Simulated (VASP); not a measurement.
# CaGe2Au2 (I4/mmm) in VASP: a series of runs

The runs below take CaGe2Au2 through single point, with PBEsol.

Everything below comes from runs of VASP 6.6.1. Logs are shortened: lines on timing, memory, paths and dates and some standing lists are left out, and cuts for length are marked.

## 1. The cell of the first run

It takes space group I4/mmm (No. 139, tetragonal). Conventional cell: a = 4.307 Å, b = 4.307 Å, c = 10.186 Å, α = 90.00°, β = 90.00°, γ = 90.00°. Ca (site symmetry 4/mmm) has 10 Ge at 3.27 to 3.91 Å and 8 Au at 3.34 Å and 4 Ca at 4.31 Å within 4.4 Å. Ge (site symmetry 4mm) has 1 Ge at 2.36 Å and 4 Au at 2.55 Å within 3.1 Å. Within 3.4 Å of Au (site symmetry -4m2) lie 4 Ge at 2.55 Å and 4 Au at 3.05 Å and 4 Ca at 3.34 Å.

## 2. Single point, PBEsol (18.90 Å³/atom)

Contents of INCAR:

```
PREC = Accurate
ENCUT = 520
EDIFF = 1E-6
ISMEAR = 0
SIGMA = 0.1
LREAL = False
LASPH = True
NELM = 80
ALGO = Fast
ISIF = 2
LWAVE = False
LCHARG = False
GGA = PS
NBANDS = 38
```

Contents of KPOINTS:

```
regular mesh
0
Gamma
  12 12 12
```

Contents of POSCAR:

```
CaGe2Au2
1.0
   -2.1536841201      2.1536841201      5.0930573695
    2.1536841201     -2.1536841201      5.0930573695
    2.1536841201      2.1536841201     -5.0930573695
Ca Ge Au
1 2 2
Direct
    0.0000000000      0.0000000000      0.0000000000
    0.3841232305      0.3841232305      0.0000000000
    0.6158767695      0.6158767695      0.0000000000
    0.7500000000      0.2500000000      0.5000000000
    0.2500000000      0.7500000000      0.5000000000
```

Potentials or basis: VASP PAW PBE potentials, release 64 (Ca_sv, Ge_d, Au).

Started as:

```bash
$ cat potpaw_PBE.64/Ca_sv/POTCAR potpaw_PBE.64/Ge_d/POTCAR potpaw_PBE.64/Au/POTCAR > POTCAR
$ mpirun -np 1 vasp_std > vasp.out
```

OUTCAR:

```text
PREC = Accurate
   ENCUT = 520
   EDIFF = 1E-6
   ISMEAR = 0
   LREAL = False
   LASPH = True
   NELM = 80
   ISIF = 2
   GGA = PS

 ion  position               nearest neighbor table
   1  0.000  0.000  0.000-   4 3.34   5 3.34   4 3.34   5 3.34   4 3.34   5 3.34   4 3.34   5 3.34

   2  0.384  0.384  0.000-   3 2.36   4 2.55   5 2.55   5 2.55   4 2.55
   3  0.616  0.616  0.000-   2 2.36   4 2.55   5 2.55   4 2.55   5 2.55
   4  0.750  0.250  0.500-   2 2.55   3 2.55   2 2.55   3 2.55   5 3.05   5 3.05   5 3.05   5 3.05
                             1 3.34   1 3.34   1 3.34   1 3.34
   5  0.250  0.750  0.500-   2 2.55   3 2.55   2 2.55   3 2.55   4 3.05   4 3.05   4 3.05   4 3.05
                             1 3.34   1 3.34   1 3.34   1 3.34

  LATTYP: Found a body centered tetragonal cell.
 ALAT       =     4.3073682402
 C/A-ratio  =     2.3648116834

  Lattice vectors:

 A1 = (  -2.1536841201,   2.1536841201,   5.0930573695)
 A2 = (   2.1536841201,  -2.1536841201,   5.0930573695)
 A3 = (   2.1536841201,   2.1536841201,  -5.0930573695)

Analysis of symmetry for initial positions (statically):
=====================================================================
 Subroutine PRICEL returns:
 Original cell was already a primitive cell.

 Routine SETGRP: Setting up the symmetry group for a
 body centered tetragonal supercell.

 Subroutine GETGRP returns: Found 16 space group operations
 (whereof 16 operations were pure point group operations)
 out of a pool of 16 trial point group operations.

The static configuration has the point symmetry D_4h.

Analysis of symmetry for dynamics (positions and initial velocities):
=====================================================================
 Subroutine PRICEL returns:
 Original cell was already a primitive cell.

 Routine SETGRP: Setting up the symmetry group for a
 body centered tetragonal supercell.

 Subroutine GETGRP returns: Found 16 space group operations
 (whereof 16 operations were pure point group operations)
 out of a pool of 16 trial point group operations.

The dynamic configuration has the point symmetry D_4h.

 Subroutine INISYM returns: Found 16 space group operations
 (whereof 16 operations are pure point group operations),
 and found     1 'primitive' translations

----------------------------------------------------------------------------------------

                                     Primitive cell

  volume of cell :      94.4936

  direct lattice vectors                    reciprocal lattice vectors
    -2.153684120  2.153684120  5.093057370     0.000000000  0.232160323  0.098172858
     2.153684120 -2.153684120  5.093057370     0.232160323  0.000000000  0.098172858
     2.153684120  2.153684120 -5.093057370     0.232160323  0.232160323  0.000000000

  length of vectors
     5.934302313  5.934302313  5.934302313     0.252064130  0.252064130  0.328324277

  position of ions in fractional coordinates (direct lattice)
     0.000000000  0.000000000  0.000000000
     0.384123231  0.384123231  0.000000000
     0.615876769  0.615876769  0.000000000
     0.750000000  0.250000000  0.500000000
     0.250000000  0.750000000  0.500000000

  ion indices of the primitive-cell ions
   primitive index   ion index
                 1           1
                 2           2
                 3           3
                 4           4
                 5           5

----------------------------------------------------------------------------------------

 KPOINTS: regular mesh

Automatic generation of k-mesh.
 Grid dimensions read from file:
 generate k-points for:   12   12   12

 Generating k-lattice:

  Cartesian coordinates                     Fractional coordinates (reciprocal lattice)
     0.000000000  0.019346694  0.008181072     0.083333333  0.000000000 -0.000000000
     0.019346694  0.000000000  0.008181072     0.000000000  0.083333333 -0.000000000
     0.019346694  0.019346694  0.000000000     0.000000000  0.000000000  0.083333333

  Length of vectors
     0.021005344  0.021005344  0.027360356

  Shift w.r.t. Gamma in fractional coordinates (k-lattice)
     0.000000000  0.000000000  0.000000000

 Subroutine IBZKPT returns following result:
 ===========================================

 Found    163 irreducible k-points:

 Following reciprocal coordinates:
            Coordinates               Weight
  0.000000  0.000000  0.000000      1.000000
  0.083333  0.000000 -0.000000      8.000000
  0.166667  0.000000  0.000000      8.000000
  0.250000  0.000000 -0.000000      8.000000
  0.333333  0.000000 -0.000000      8.000000
  0.416667  0.000000 -0.000000      8.000000
[... 16 lines left out ...]
  0.500000  0.166667  0.000000     16.000000
 -0.416667  0.166667  0.000000     16.000000
 [... further k-points ...]
   k-points           NKPTS =    163   k-points in BZ     NKDIM =    163   number of bands    NBANDS=     38
   number of dos      NEDOS =    301   number of ions     NIONS =      5
   total plane-waves  NPLWV = 110592
   dimension x,y,z NGX =    48 NGY =   48 NGZ =   48
   dimension x,y,z NGXF=    96 NGYF=   96 NGZF=   96
   ions per type =               1   2   2
   NGX,Y,Z   is equivalent  to a cutoff of  13.45, 13.45, 13.45 a.u.
   NGXF,Y,Z  is equivalent  to a cutoff of  26.89, 26.89, 26.89 a.u.
 SYSTEM =  unknown system
   PREC   = accura    normal or accurate (medium, high low for compatibility)
   ISTART =      0    job   : 0-new  1-cont  2-samecut
   ICHARG =      2    charge: 1-file 2-atom 10-const
   ISPIN  =      1    spin polarized calculation?
   LNONCOLLINEAR =      F non collinear calculations
   LSORBIT =      F    spin-orbit coupling
   LASPH  =      T    aspherical Exc in radial PAW
   ENCUT  =  520.0 eV  38.22 Ry    6.18 a.u.  11.03 11.03 11.03*2*pi/ulx,y,z
   NELM   =     80;   NELMIN=  2; NELMDL= -5     # of ELM steps
   EDIFF  = 0.1E-05   stopping-criterion for ELM
   LREAL  =      F    real-space projection
   EDIFFG = 0.1E-04   stopping-criterion for IOM
   NSW    =      0    number of steps for IOM
   IBRION =     -1    ionic relax: 0-MD 1-quasi-New 2-CG
   NFREE  =      0    steps in history (QN), initial steepest desc. (CG)
   ISIF   =      2    stress and relaxation
   ISYM   =      2    0-nonsym 1-usesym 2-fastsym
   POTIM  = 0.5000    time-step for ionic-motion
   TEBEG  =    0.0;   TEEND  =   0.0 temperature during run
   PSTRESS=    0.0 pullay stress
   NELECT =      60.0000    total number of electrons
   NUPDOWN=      -1.0000    fix difference up-down
   EMIN   =  10.00;   EMAX   =-10.00  energy-range for DOS
   EFERMI =   0.00;   METHOD = LEGACY
   ISMEAR =     0;   SIGMA  =   0.10  broadening in eV -4-tet -1-fermi 0-gaus
   EFERMI_NEDOS =   21; number of points for ismear=-14 and -15
   IALGO  =     68    algorithm
   IMIX   =      4    mixing-type and parameters
     AMIX     =   0.40;   BMIX     =  1.00
     AMIX_MAG =   1.60;   BMIX_MAG =  1.00
  volume/ion in A,a.u.               =      18.90       127.53
  Fermi-wavevector in a.u.,A,eV,Ry     =   1.407098  2.659030 26.938518  1.979925
  Thomas-Fermi vector in A             =   2.529392
   LORBIT       =      0    0 simple, 1 ext, 2 COOP (PROOUT), +10 PAW based schemes
   GGA     = PS    functional components
   LHFCALC =     F    Hartree Fock is set to
   AEXX    =    0.0000 exact exchange contribution
   IVDW    =     0    specifies the selected vdW correction
   LEPSILON=     F    determine dielectric tensor
   LRPA    =     F    only Hartree local field effects (RPA)
 non-spin polarized calculation
 RMM-DIIS sequential band-by-band and
 Gauss-broadening in eV      SIGMA  =   0.10
  energy-cutoff  :      520.00
  volume of cell :       94.49
 maximum number of plane-waves:      2572
 NGX is ok and might be reduce to    48
   NGX = 23   NGY = 23   NGZ = 23

 number of electron      60.0000003 magnetization

 Free energy of the ion-electron system (eV)
  ---------------------------------------------------
  ext. energy  EPLUGINS =         0.00000000
  ---------------------------------------------------
  free energy    TOTEN  =       -22.13380016 eV

  energy without entropy =      -22.12760738  energy(sigma->0) =      -22.13070377

 E-fermi :   7.4252     XC(G=0): -11.5066

 val. band max:        7.4131443870   @ k =   0.2500   0.1667   0.0833
 cond. band min:       7.4263978708   @ k =  -0.1667   0.1667   0.1667
 fundamental gap:      0.0132534838
 Fermi energy:         7.4252201039

 k-point     1 :       0.0000    0.0000    0.0000
  band No.  band energies     occupation
      1     -33.4524      2.00000
      2     -17.4301      2.00000
      3     -17.3217      2.00000
      4     -17.3217      2.00000
      5     -17.2467      2.00000
      6     -17.2340      2.00000
[... 30 lines left out ...]
     37      12.3295      0.00000
     38      12.4529      0.00000

 k-point     2 :       0.0833    0.0000   -0.0000
  band No.  band energies     occupation
      1     -33.4523      2.00000
      2     -17.4301      2.00000
      3     -17.3219      2.00000
      4     -17.3217      2.00000
      5     -17.2467      2.00000
      6     -17.2338      2.00000
[... 30 lines left out ...]
     37      11.5673      0.00000
     38      12.4076      0.00000

 k-point     3 :       0.1667    0.0000    0.0000
  band No.  band energies     occupation
      1     -33.4520      2.00000
      2     -17.4301      2.00000
      3     -17.3226      2.00000
      4     -17.3217      2.00000
      5     -17.2468      2.00000
      6     -17.2339      2.00000
[... 30 lines left out ...]
     37      11.6718      0.00000
     38      12.2501      0.00000

 k-point     4 :       0.2500    0.0000   -0.0000
  band No.  band energies     occupation
      1     -33.4516      2.00000
      2     -17.4300      2.00000
      3     -17.3235      2.00000
      4     -17.3218      2.00000
      5     -17.2469      2.00000
      6     -17.2341      2.00000
[... 30 lines left out ...]
     37      11.9192      0.00000
     38      11.9443      0.00000
[... 703 lines left out ...]
      4     -17.3230      2.00000
      5     -17.2467      2.00000
      6     -17.2336      2.00000
[... 30 lines left out ...]
     37      12.2600      0.00000
     38      12.7019      0.00000

 k-point    23 :       0.5000    0.1667    0.0000
  band No.  band energies     occupation
      1     -33.4504      2.00000
      2     -17.4297      2.00000
      3     -17.3257      2.00000
      4     -17.3230      2.00000
      5     -17.2465      2.00000
      6     -17.2338      2.00000
[... 30 lines left out ...]
     37      12.4211      0.00000
     38      12.5264      0.00000

 k-point    24 :      -0.4167    0.1667    0.0000
  band No.  band energies     occupation
      1     -33.4506      2.00000
      2     -17.4297      2.00000
      3     -17.3255      2.00000
      4     -17.3228      2.00000
      5     -17.2463      2.00000
      6     -17.2340      2.00000
[... 30 lines left out ...]
     37      12.2834      0.00000
     38      12.7176      0.00000

 [... further k-points ...]
[... 5 lines left out ...]
  --------------------------------------------------------------------------------------
  -------------------------------------------------------------------------------------
  Total        3.5539054      3.5539054      3.5407294      0.0000000      0.0000000      0.0000000
  in kB       60.2578828     60.2578828     60.0344788      0.0000000      0.0000000      0.0000000
  external PRESSURE =      60.1834148 kB  Pullay stress =       0.0000000 kB

 VOLUME and BASIS-vectors are now :
 -----------------------------------------------------------------------------
  energy-cutoff  :      520.00
  volume of cell :       94.49
      direct lattice vectors                 reciprocal lattice vectors
    -2.153684120  2.153684120  5.093057370     0.000000000  0.232160323  0.098172858
     2.153684120 -2.153684120  5.093057370     0.232160323  0.000000000  0.098172858
     2.153684120  2.153684120 -5.093057370     0.232160323  0.232160323  0.000000000

 POSITION                                       TOTAL-FORCE (eV/Angst)
 -----------------------------------------------------------------------------------
      0.00000      0.00000      0.00000         0.000000      0.000000      0.000000
      0.00000      0.00000      3.91272        -0.000000     -0.000000     -0.005589
      0.00000      0.00000      6.27339        -0.000000     -0.000000      0.005589
     -0.00000      2.15368      2.54653         0.000000      0.000000     -0.000000
      2.15368     -0.00000      2.54653         0.000000      0.000000     -0.000000
 -----------------------------------------------------------------------------------
    total drift:                                0.000000     -0.000000      0.000000

  FREE ENERGIE OF THE ION-ELECTRON SYSTEM (eV)
  ---------------------------------------------------
  free  energy   TOTEN  =       -22.1338001626 eV

  energy  without entropy=      -22.1276073811  energy(sigma->0) =      -22.13070377
```

Wall time 27 min (1 thread of Intel Xeon 6975P-C (Granite Rapids), shared host); peak memory 0.75 GiB.

What came out:

```
Free energy            : -22.1338 eV
Pressure               : 6.0 GPa
Largest force          : 0.006 eV/Å
Band gap on the k mesh : zero (bands 30 and 31 overlap by 3.14 eV)
```

Forces in eV/Å, atoms in the order of the input:
```
Ca   0.000  0.000  0.000
Ge   0.000  0.000 -0.006
Ge   0.000  0.000  0.006
Au   0.000  0.000  0.000
Au   0.000  0.000  0.000
```

Caveat: the cell stands under pressure; the PAW data sets were made with another functional, which shifts forces and pressure a little; spin-orbit coupling is left out, which moves the levels of the heavy elements.

## 3. Single point, PBEsol (19.50 Å³/atom)

This run uses another cell than the first one, of 19.50 Å³/atom.

Contents of INCAR:

```
SYSTEM = CaGe2Au2
  PREC = Accurate
  ENCUT = 520
  EDIFF = 1E-7
  ISMEAR = 0
  SIGMA = 0.1
  LREAL = .False.
  LASPH = .True.
  NELM = 60
  ALGO = Fast
  ISIF = 2
  LWAVE = .False.
  LCHARG = .True.
  GGA = PS
  LELF = .True.
  LVHAR = .True.
  NBANDS = 38
```

Contents of KPOINTS:

```
regular mesh
0
Gamma
  12 12 12
  0 0 0
```

Contents of POSCAR:

```
CaGe2Au2
1.0
   -2.1843464340      2.1843464340      5.1090884899
    2.1843464340     -2.1843464340      5.1090884899
    2.1843464340      2.1843464340     -5.1090884899
Ca Ge Au
1 2 2
Direct
    0.0000000000      0.0000000000      0.0000000000
    0.3826793014      0.3826793014      0.0000000000
    0.6173206986      0.6173206986      0.0000000000
    0.7500000000      0.2500000000      0.5000000000
    0.2500000000      0.7500000000      0.5000000000
```

Potentials or basis: VASP PAW PBE potentials, release 64 (Ca_sv, Ge_d, Au).

Started as:

```bash
$ cat potpaw_PBE.64/Ca_sv/POTCAR potpaw_PBE.64/Ge_d/POTCAR potpaw_PBE.64/Au/POTCAR > POTCAR
$ mpirun -np 1 vasp_std > vasp.out
```

Wall time 45 min (1 thread of Intel Xeon 6975P-C (Granite Rapids), shared host); peak memory 0.76 GiB.

It converged, with:

```yaml
Free_energy: -22.2169 eV
Pressure: 2.7 GPa
Largest_force: 0.006 eV/Å
Band_gap_on_the_k_mesh: zero (bands 30 and 31 overlap by 3.03 eV)
```

Forces on the atoms (eV/Å):
```
Ca   0.000  0.000  0.000
Ge   0.000  0.000 -0.006
Ge   0.000  0.000  0.006
Au   0.000  0.000  0.000
Au   0.000  0.000  0.000
```

Levels at points of the mesh, in eV from the Fermi level:
```tsv
k point	band 28	band 29	band 30	band 31	band 32	band 33
(0.00, 0.00, 0.00)	-1.45	-1.45	0.59	0.93	0.93	1.23
(0.50, 0.00, 0.00)	-2.58	-0.49	0.78	1.34	1.93	2.37
(0.50, 0.50, 0.00)	-2.72	-2.54	-2.30	-1.09	2.30	3.16
(0.50, 0.50, 0.50)	-2.03	0.11	0.12	1.19	2.25	3.18
```

Caveat: the PAW data sets were made with another functional, which shifts forces and pressure a little; spin-orbit coupling is left out, which moves the levels of the heavy elements.

The gap in the log of VASP goes by the Fermi energy; the results here count the filled bands.